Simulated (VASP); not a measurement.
# Li3Au (Fm-3m) in VASP: further runs, part 2 of 2

VASP 6.6.1. The steps go on from the part before.

### 5 Relaxation of cell and atoms, PBEsol+D3(BJ)

This run uses another cell than the first one, of 15.64 Å³/atom.

File INCAR:

```
SYSTEM = Li3Au
  ALGO = Normal
  EDIFF = 1E-7
  EDIFFG = -0.01
  ENCUT = 750
  GGA = PS
  GGA_COMPAT = .FALSE.
  IBRION = 2
  ISIF = 3
  ISMEAR = -1
  IVDW = 12
  LASPH = .TRUE.
  LCHARG = .FALSE.
  LREAL = .FALSE.
  LWAVE = .FALSE.
  NELM = 120
  NELMIN = 4
  NSW = 80
  PREC = Accurate
  SIGMA = 0.05
```

File KPOINTS:

```
k-points
0
G
  6 6 6
  0 0 0
```

File POSCAR:

```
Li3Au
1.0
    0.0000000000      3.1510000000      3.1510000000
    3.1510000000      0.0000000000      3.1510000000
    3.1510000000      3.1510000000      0.0000000000
Li Au
3 1
Direct
    0.2500000000      0.2500000000      0.2500000000
    0.7500000000      0.7500000000      0.7500000000
    0.5000000000      0.5000000000      0.5000000000
    0.0000000000      0.0000000000      0.0000000000
```

Potentials or basis: VASP PAW PBE potentials, release 64 (Li_sv, Au).

The run is started by

```console
cat potpaw_PBE.64/Li_sv/POTCAR potpaw_PBE.64/Au/POTCAR > POTCAR
mpirun -np 1 vasp_std > vasp.out
```

OUTCAR:

```text
SYSTEM = Li3Au
   EDIFF = 1E-7
   EDIFFG = -0.01
   ENCUT = 750
   GGA = PS
   IBRION = 2
   ISIF = 3
   ISMEAR = -1
   IVDW = 12
   LASPH = .TRUE.
   LREAL = .FALSE.
   NELM = 120
   NELMIN = 4
   NSW = 80
   PREC = Accurate
 IVDW          = 12

 ion  position               nearest neighbor table
   1  0.250  0.250  0.250-   4 2.73   4 2.73   4 2.73   4 2.73
   2  0.750  0.750  0.750-   4 2.73   4 2.73   4 2.73   4 2.73
   3  0.500  0.500  0.500-
   4  0.000  0.000  0.000-   2 2.73   2 2.73   2 2.73   1 2.73   2 2.73   1 2.73   1 2.73   1 2.73

  LATTYP: Found a face centered cubic cell.
 ALAT       =     6.3020000000

  Lattice vectors:

 A1 = (   0.0000000000,   3.1510000000,   3.1510000000)
 A2 = (   3.1510000000,   0.0000000000,   3.1510000000)
 A3 = (   3.1510000000,   3.1510000000,   0.0000000000)

Analysis of symmetry for initial positions (statically):
=====================================================================
 Subroutine PRICEL returns:
 Original cell was already a primitive cell.

 Routine SETGRP: Setting up the symmetry group for a
 face centered cubic supercell.

 Subroutine GETGRP returns: Found 48 space group operations
 (whereof 48 operations were pure point group operations)
 out of a pool of 48 trial point group operations.

The static configuration has the point symmetry O_h .

Analysis of symmetry for dynamics (positions and initial velocities):
=====================================================================
 Subroutine PRICEL returns:
 Original cell was already a primitive cell.

 Routine SETGRP: Setting up the symmetry group for a
 face centered cubic supercell.

 Subroutine GETGRP returns: Found 48 space group operations
 (whereof 48 operations were pure point group operations)
 out of a pool of 48 trial point group operations.

The dynamic configuration has the point symmetry O_h .

 Subroutine INISYM returns: Found 48 space group operations
 (whereof 48 operations are pure point group operations),
 and found     1 'primitive' translations

[... 88 lines left out ...]
   NELM   =    120;   NELMIN=  4; NELMDL= -5     # of ELM steps
   EDIFF  = 0.1E-06   stopping-criterion for ELM
   LREAL  =      F    real-space projection
   EDIFFG = -.1E-01   stopping-criterion for IOM
   NSW    =     80    number of steps for IOM
   IBRION =      2    ionic relax: 0-MD 1-quasi-New 2-CG
   NFREE  =      1    steps in history (QN), initial steepest desc. (CG)
   ISIF   =      3    stress and relaxation
   ISYM   =      2    0-nonsym 1-usesym 2-fastsym
   POTIM  = 0.5000    time-step for ionic-motion
   TEBEG  =    0.0;   TEEND  =   0.0 temperature during run
   PSTRESS=    0.0 pullay stress
   NELECT =      20.0000    total number of electrons
   NUPDOWN=      -1.0000    fix difference up-down
   EMIN   =  10.00;   EMAX   =-10.00  energy-range for DOS
   EFERMI =   0.00;   METHOD = LEGACY
   ISMEAR =    -1;   SIGMA  =   0.05  broadening in eV -4-tet -1-fermi 0-gaus
   EFERMI_NEDOS =   21; number of points for ismear=-14 and -15
   IALGO  =     38    algorithm
   IMIX   =      4    mixing-type and parameters
     AMIX     =   0.40;   BMIX     =  1.00
     AMIX_MAG =   1.60;   BMIX_MAG =  1.00
  volume/ion in A,a.u.               =      15.64       105.56
  Fermi-wavevector in a.u.,A,eV,Ry     =   1.119334  2.115235 17.046862  1.252909
  Thomas-Fermi vector in A             =   2.255972
   LORBIT       =      0    0 simple, 1 ext, 2 COOP (PROOUT), +10 PAW based schemes
   GGA     = PS    functional components
   LHFCALC =     F    Hartree Fock is set to
   AEXX    =    0.0000 exact exchange contribution
   IVDW    =    12    specifies the selected vdW correction
   LEPSILON=     F    determine dielectric tensor
   LRPA    =     F    only Hartree local field effects (RPA)
 conjugate gradient relaxation of ions
 non-spin polarized calculation
  energy-cutoff  :      750.00
  volume of cell :       62.57
 maximum number of plane-waves:      2954
   NGX = 19   NGY = 19   NGZ = 19

--------------------------------------- Ionic step        1  -------------------------------------------

 number of electron      19.9999995 magnetization

 Free energy of the ion-electron system (eV)
  ---------------------------------------------------
  ext. energy  EPLUGINS =         0.00000000
  ---------------------------------------------------
  free energy    TOTEN  =       -11.26675639 eV

  energy without entropy =      -11.24157399  energy(sigma->0) =      -11.25416519

------------------------ aborting loop because EDIFF is reached ----------------------------------------

 Edisp (eV)   -1.12412

 E8    (eV) :    -0.7360
[... 117 lines left out ...]
--------------------------------------- Ionic step        4  -------------------------------------------

 number of electron      20.0000005 magnetization

 Free energy of the ion-electron system (eV)
  ---------------------------------------------------
  ext. energy  EPLUGINS =         0.00000000
  ---------------------------------------------------
  free energy    TOTEN  =       -11.22660029 eV

  energy without entropy =      -11.20351330  energy(sigma->0) =      -11.21505680

 E-fermi :   4.4763     XC(G=0):  -9.6958

 val. band max:        4.4497007317   @ k =  -0.3333   0.5000   0.1667
 cond. band min:       4.4977576437   @ k =   0.5000   0.3333   0.0000
 fundamental gap:      0.0480569120
 Fermi energy:         4.4763398217

 k-point     1 :       0.0000    0.0000    0.0000
  band No.  band energies     occupation
      1     -41.1370      2.00000
      2     -40.5813      2.00000
      3     -40.5596      2.00000
      4      -2.0009      2.00000
      5      -0.4504      2.00000
      6      -0.4504      2.00000
      7      -0.4504      2.00000
      8       0.0086      2.00000
      9       0.0086      2.00000
     10       8.6254      0.00000
     11       8.6254      0.00000
     12       8.6254      0.00000
     13      10.7643      0.00000
     14      10.7643      0.00000
[... 288 lines left out ...]
  FREE ENERGIE OF THE ION-ELECTRON SYSTEM (eV)
  ---------------------------------------------------
  free  energy   TOTEN  =       -12.5052781586 eV

  energy  without entropy=      -12.4821911686  energy(sigma->0) =      -12.49373466

 reached required accuracy - stopping structural energy minimisation
```

It took 50 s on 1 thread of Intel Xeon Platinum 8488C (Sapphire Rapids), shared host; peak memory 0.26 GiB.

What came out:

- Free energy: -12.5053 eV
- Relaxed volume: 13.78 Å³/atom
- Relaxed cell: a = 4.272 Å, b = 4.272 Å, c = 4.272 Å, α = 60.00°, β = 60.00°, γ = 60.00°
- Space group after relaxing (to 0.1 Å): Fm-3m (No. 225)
- Energy gained by relaxing: 28.6 meV/atom
- Ionic steps: 4
- Pressure after relaxing: 0.0 GPa
- Band gap on the k mesh: zero (bands 10 and 11 overlap by 4.84 eV)
- Dispersion energy per atom: -0.320 eV

Step by step:
| step | energy change (eV) | largest force (eV/Å) | pressure (GPa) | volume (Å³) |
| --- | --- | --- | --- | --- |
| 1 | 0.0000 | 0.0000 | -4.42 | 62.57 |
| 2 | -0.0845 | 0.0000 | -2.53 | 58.74 |
| 3 | -0.1140 | 0.0000 | -0.32 | 55.54 |
| 4 | -0.1144 | 0.0000 | 0.03 | 55.12 |

Final structure:
```
Li Au
1.0
     0.00000    3.02062    3.02062
     3.02062    0.00000    3.02062
     3.02062    3.02062    0.00000
Li Au
3 1
Cartesian
  1.5103 1.5103 1.5103
  4.5309 4.5309 4.5309
  3.0206 3.0206 3.0206
  3.0206 6.0412 3.0206
```

Caveat: the PAW data sets were made with another functional, which shifts forces and pressure a little; spin-orbit coupling is left out, which moves the levels of the heavy elements.

### 6 The runs side by side

| task | level | potentials or basis | cell | gap on the mesh (eV) | pressure (GPa) |
| --- | --- | --- | --- | --- | --- |
| single point | PBEsol+D3(BJ) | VASP PAW PBE potentials, release 64 (Li_sv, Au) | a = 4.275 Å, angles 60.0°, 4 atoms | none | -0.2 |
| single point | LDA | VASP PAW LDA potentials, release 64 (Li_sv, Au) | a = 4.313 Å, angles 60.0°, 4 atoms | none | -0.1 |
| single point | PBEsol | VASP PAW PBE potentials, release 64 (Li_sv, Au) | a = 4.398 Å, angles 60.0°, 4 atoms | none | -0.2 |
| relaxation of cell and atoms | PBEsol+D3(BJ) | VASP PAW PBE potentials, release 64 (Li_sv, Au) | relaxed from a = 4.456 Å, angles 60.0°, 4 atoms | none | 0.0 |

Alike in all rows: no spin polarisation; k mesh 6 × 6 × 6; cutoff (eV) 750; smearing fermi-dirac 0.05 eV.

Caveats: spin-orbit coupling is left out, which moves the levels of the heavy elements; the PAW data sets were made with another functional, which shifts forces and pressure a little (at least some runs).

Total energies depend on the potentials used, so only differences within one code and one set of settings carry meaning.

The gap in the log of VASP goes by the Fermi energy; the results here count the filled bands.